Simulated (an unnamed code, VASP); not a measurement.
# SbAs: VASP beside the unnamed code, part 2 of 2

One calculation is typed for both programs; each brings its own data sets and cutoff. How far apart do they land?  The cell comes out of the VASP series on this material, whose earlier steps may have relaxed, scaled or displaced it; both programs get it as it stands.

VASP 6.6.1 and the unnamed code.

So far. Step 2 (VASP: band structure, LDA): The run ends at a pressure of -5.25 GPa.

## 6. VASP: band structure, LDA, spin-orbit coupling

Level of this step: LDA, spin-orbit coupling; plane waves and PAW (Sb, As) (VASP).

The same path points are solved in both programs, so levels can be compared one by one.

INCAR

```
SYSTEM = SbAs
PREC = Accurate
ENCUT = 400
EDIFF = 1E-06
NELM = 100
ISMEAR = 0
SIGMA = 0.02
LREAL = .FALSE.
ALGO = Normal
GGA = CA
LNONCOLLINEAR = .TRUE.
MAGMOM = 0 0 0 0 0 0
NBANDS = 22
GGA_COMPAT = .FALSE.
LASPH = .TRUE.
LSORBIT = .TRUE.
LORBIT = 11
LWAVE = .FALSE.
LCHARG = .FALSE.
KPAR = 4
ISIF = 2
```

POSCAR

```
SbAs
1.0
    2.0127501600      1.1620618460      3.6123330000
   -2.0127501600      1.1620618460      3.6123330000
    0.0000000000     -2.3241236930      3.6123330000
Sb As
1 1
Direct
    0.5000000000      0.5000000000      0.5000000000
    0.0000000000      0.0000000000      0.0000000000
```

KPOINTS

```
Automatic mesh
0
Gamma
8 8 8
0 0 0
```

KPOINTS_OPT

```
Line mode
16
Line-mode
Reciprocal
  0.00000000   0.00000000   0.00000000 GAMMA
  0.50000000   0.00000000   0.00000000 L

  0.50000000   0.00000000   0.00000000 L
  0.50000000   0.23565754  -0.23565754 B1

  0.76434246   0.50000000   0.23565754 B
  0.50000000   0.50000000   0.50000000 Z

  0.50000000   0.50000000   0.50000000 Z
  0.00000000   0.00000000   0.00000000 GAMMA

  0.00000000   0.00000000   0.00000000 GAMMA
  0.36782877   0.00000000  -0.36782877 X

  0.63217123   0.36782877   0.00000000 Q
  0.50000000   0.50000000   0.00000000 F

  0.50000000   0.50000000   0.00000000 F
  0.63217123   0.63217123   0.23565754 P1

  0.63217123   0.63217123   0.23565754 P1
  0.50000000   0.50000000   0.50000000 Z

  0.50000000   0.00000000   0.00000000 L
  0.76434246   0.36782877   0.36782877 P
```

The projector-augmented-wave data sets are Sb and As (LDA family, release 64).

On the command line:

```sh
$ mpirun -np 4 vasp_ncl
```

Numbers of over 12 decimals in the logs are rounded to 6 here.

What it wrote:

```text
[... set-up lines as in an earlier step ...]
 entering main loop
       N       E                     dE             d eps       ncg     rms          rms(c)
DAV:   1     0.287636414341E+02    0.28764E+02   -0.30528E+03  2860   0.602E+02
DAV:   2    -0.796970093801E+01   -0.36733E+02   -0.35167E+02  3916   0.115E+02
DAV:   3    -0.102014067881E+02   -0.22317E+01   -0.21862E+01  3500   0.287E+01
DAV:   4    -0.102226001468E+02   -0.21193E-01   -0.21183E-01  3300   0.326E+00
[...]
DAV:  10    -0.101453597358E+02    0.18583E-04   -0.74495E-05  3084   0.436E-02    0.287E-02
DAV:  11    -0.101453597224E+02    0.13353E-07   -0.12218E-05  3052   0.227E-02    0.179E-03
DAV:  12    -0.101453597757E+02   -0.53336E-07   -0.60445E-07  2440   0.534E-03
   1 F= -.10145360E+02 E0= -.10145303E+02  d E =-.113385E-03  mag=     0.0000     0.0000     0.0000
 Start KPOINTS_OPT (optional k-point list driver)
k-point batch [1-65\144]
       N       E                     dE             ncg
DAV:   1     0.334016816527E+04   -0.83652E+04     2860
DAV:   2     0.972944783937E+03   -0.23672E+04     3920
DAV:   3     0.807951088746E+03   -0.16499E+03     3580
DAV:   4     0.806240862854E+03   -0.17102E+01     3276
DAV:   5     0.806226251886E+03   -0.14611E-01     3278
DAV:   6     0.806225970172E+03   -0.28171E-03     3322
DAV:   7     0.806225962358E+03   -0.78140E-05     3146
DAV:   8     0.806225962129E+03   -0.22877E-06     2332
[...]
k-point batch [131-144\144]
       N       E                     dE             ncg
DAV:   1     0.148725411966E+05   -0.33907E+04      616
DAV:   2     0.143905024870E+05   -0.48204E+03      912
DAV:   3     0.143633739779E+05   -0.27129E+02      754
DAV:   4     0.143631466342E+05   -0.22734E+00      694
DAV:   5     0.143631441347E+05   -0.24995E-02      730
DAV:   6     0.143631440838E+05   -0.50872E-04      706
DAV:   7     0.143631440825E+05   -0.12980E-05      678
DAV:   8     0.143631440825E+05   -0.33324E-07      476
```

OUTCAR, selected parts (step 6):

```text
  Total       -1.2166911     -1.2166911     -2.5848547      0.0000000      0.0000000      0.0000000
  in kB      -38.4532260    -38.4532260    -81.6937004      0.0000000      0.0000000      0.0000000
  external PRESSURE =     -52.8667175 kB  Pullay stress =       0.0000000 kB

 POSITION                                       TOTAL-FORCE (eV/Angst)
 -----------------------------------------------------------------------------------
      0.00000     -0.00000      5.41850         0.000000     -0.000000     -0.000000
      0.00000      0.00000      0.00000        -0.000000      0.000000      0.000000
 -----------------------------------------------------------------------------------
    total drift:                                0.000000      0.000000      0.000000

  FREE ENERGIE OF THE ION-ELECTRON SYSTEM (eV)
  ---------------------------------------------------
  free  energy   TOTEN  =       -10.1453597757 eV

  energy  without entropy=      -10.1452463903  energy(sigma->0) =      -10.14530308

 magnetization (x)
# of ion       s       p       d       tot
------------------------------------------
    1        0.000   0.000   0.000   0.000
    2       -0.000  -0.000   0.000  -0.000
--------------------------------------------------
tot          0.000  -0.000   0.000   0.000

 magnetization (y)
# of ion       s       p       d       tot
------------------------------------------
    1        0.000  -0.000   0.000   0.000
    2        0.000   0.000   0.000   0.000
--------------------------------------------------
tot          0.000  -0.000   0.000   0.000

 magnetization (z)
# of ion       s       p       d       tot
------------------------------------------
    1        0.000   0.000   0.000   0.000
    2        0.000   0.000   0.000   0.000
--------------------------------------------------
tot          0.000   0.000   0.000   0.000

[... 1 part as in an earlier step ...]

[... 2 further parts left out ...]
[key lines of the parts left out:]
E-fermi :   6.2963
```

The run ends at a pressure of -5.29 GPa.

## 7. The unnamed code: band structure, LDA, spin-orbit coupling

The same cell, functional (in two slightly different forms), mesh and smearing now go to the unnamed code, which takes its cutoff from its data sets.

The cell comes out of the VASP series on this material, whose earlier steps may have relaxed, scaled or displaced it; both programs get it as it stands.

input.yaml

```yaml
crystal:
  lattice:
    - [2.01275016, 1.162061846, 3.612333]
    - [-2.01275016, 1.162061846, 3.612333]
    - [0.0, -2.324123693, 3.612333]
  atoms:
    - { symbol: Sb, position: [0.5, 0.5, 0.5] }
    - { symbol: As, position: [0.0, 0.0, 0.0] }
hamiltonian:
  xc: lda
  pseudopotentials: { kind: paw_fr }
magnetization:
  noncollinear: true
  spin_orbit: true
kpoints:
  mp_grid: { grid: [8, 8, 8] }
  band_path:
    path:
      - [0.0, 0.0, 0.0]
      - [0.13333, 0.0, 0.0]
      - [0.3, 0.0, 0.0]
      - [0.46667, 0.0, 0.0]
      - [0.5, 0.04713, -0.04713]
      - [0.5, 0.12568, -0.12568]
      - [0.5, 0.20424, -0.20424]
      - [0.7291, 0.5, 0.2709]
      - [0.64098, 0.5, 0.35902]
      - [0.55287, 0.5, 0.44713]
      - [0.46667, 0.46667, 0.46667]
      - [0.3, 0.3, 0.3]
      - [0.13333, 0.13333, 0.13333]
      - [0.0, 0.0, 0.0]
      - [0.12261, 0.0, -0.12261]
      - [0.2207, 0.0, -0.2207]
      - [0.34331, 0.0, -0.34331]
      - [0.60574, 0.39426, 0.0]
      - [0.56168, 0.43832, 0.0]
      - [0.51762, 0.48238, 0.0]
      - [0.51762, 0.51762, 0.03142]
      - [0.56168, 0.56168, 0.10997]
      - [0.60574, 0.60574, 0.18853]
      - [0.62336, 0.62336, 0.25328]
      - [0.5793, 0.5793, 0.34139]
      - [0.53525, 0.53525, 0.42951]
      - [0.5, 0.0, 0.0]
      - [0.58811, 0.12261, 0.12261]
      - [0.67623, 0.24522, 0.24522]
      - [0.76434, 0.36783, 0.36783]
    npoints: 1
scf:
  occupations: { method: gaussian, width: 0.02 }
  n_extra_bands: 14
output:
  forces: true
  stress: true
  eigenvalues: true
  write_density: true
  write_potential: true
  elf: true
  volumetric_format: npy
```

On the command line:

```sh
$ dft run input.yaml --threads 2 --pin off --max-ram 4608MiB --backend cpu --events-out ev --progress --plain --runs-dir out
```

What it wrote:

```text
[...]
non-collinear run that drives no moment, with spin-orbit: no starting moment large enough to seed its density (crystal.atoms[].spin), no starting occupations that ask for one, no magnetisation constraint and no magnetic field, so the semilocal B_xc is pinned to zero
Crystal: 2 atoms, lattice volume = 50.694 Å³
Basis set: ecut = 420 eV, 1003 PW (Γ)
[...]
k-point 1: bands = [... 26 lower, 8.6406, 8.6406, 8.9379, 8.9379, 12.3709, 12.3709, 12.9571, 12.9571, ... 10 higher]
  k-point 2: bands = [... 26 lower, 8.7461, 8.7461, 9.1445, 9.1445, 11.1298, 11.1298, 11.6208, 11.6208, ... 10 higher]
  k-point 64: bands = [... 26 lower, 9.6211, 9.6211, 9.8548, 9.8548, 10.5224, 10.5224, 10.5606, 10.5606, ... 10 higher]
[key lines of the parts left out:]
SCF converged after 8 iterations
Magnetization: |M| = 0.0000 μB,  M = (+0.0000, +0.0000, +0.0000) μB
Free energy (F): -11111.762516 eV
Fermi energy:    9.972467 eV
P = ⅓ Tr σ = -5.4127 GPa (-54.127 kbar)
```

Wall time 25 s (2 threads of Arm Neoverse V1, shared host); peak memory 0.64 GiB; 49 s of CPU time.

## 8. Side by side

What differs besides the data sets and the points named for the pairs above, as far as they apply: spin-orbit coupling enters by fully relativistic files in the unnamed code and inside the spheres in VASP; the data sets hold 30 valence electrons in the unnamed code (fully relativistic PAW (standard-fr) files) and 10 in VASP. Total energies have different zeros and are not compared.

The two programs side by side:

```csv
quantity,unnamed code,VASP,difference
pressure (GPa),-5.41,-5.29,-0.13
```

Levels from 3 eV below to 2 eV above the Fermi level differ by 8 meV r.m.s. and 16 meV at most; each VASP level is matched to the nearest of the unnamed code, which flatters the figure a little. The unnamed code's pressure holds a Pulay correction of 0.04 GPa; VASP's holds none.

## 9. Results

```
r.m.s. difference of levels near the Fermi level (band structure, LDA)                      : 8.0 meV
r.m.s. difference of levels near the Fermi level (band structure, LDA, spin-orbit coupling) : 8.3 meV
```

**Reading.** The r.m.s. difference of levels near the Fermi level is 8.3 meV (band structure, LDA, spin-orbit coupling), within the 80 meV picked in this series as the mark of a large difference. For band structure, LDA: no further run halves the r.m.s. difference of levels near the Fermi level; only the unnamed code's side was varied. The all-electron run, which needs no data set, lies 7.3 meV from VASP, against 8.0 for the unnamed code's PAW result. How closely two codes agree says nothing of how well the functional describes the real material.

[Lines on the potential files, build, host, timing and source positions are cut from VASP's logs without a mark.]

[Logs are printed without paths, hosts, clocks, repeated set-up lines and the standing remarks that a program may print on its own settings, such as how far it seeks lower states.]

[Hosts, paths, dates, database ids (printed as entryN), source tags and the programs' standing remarks are cut or masked in the printed files.]
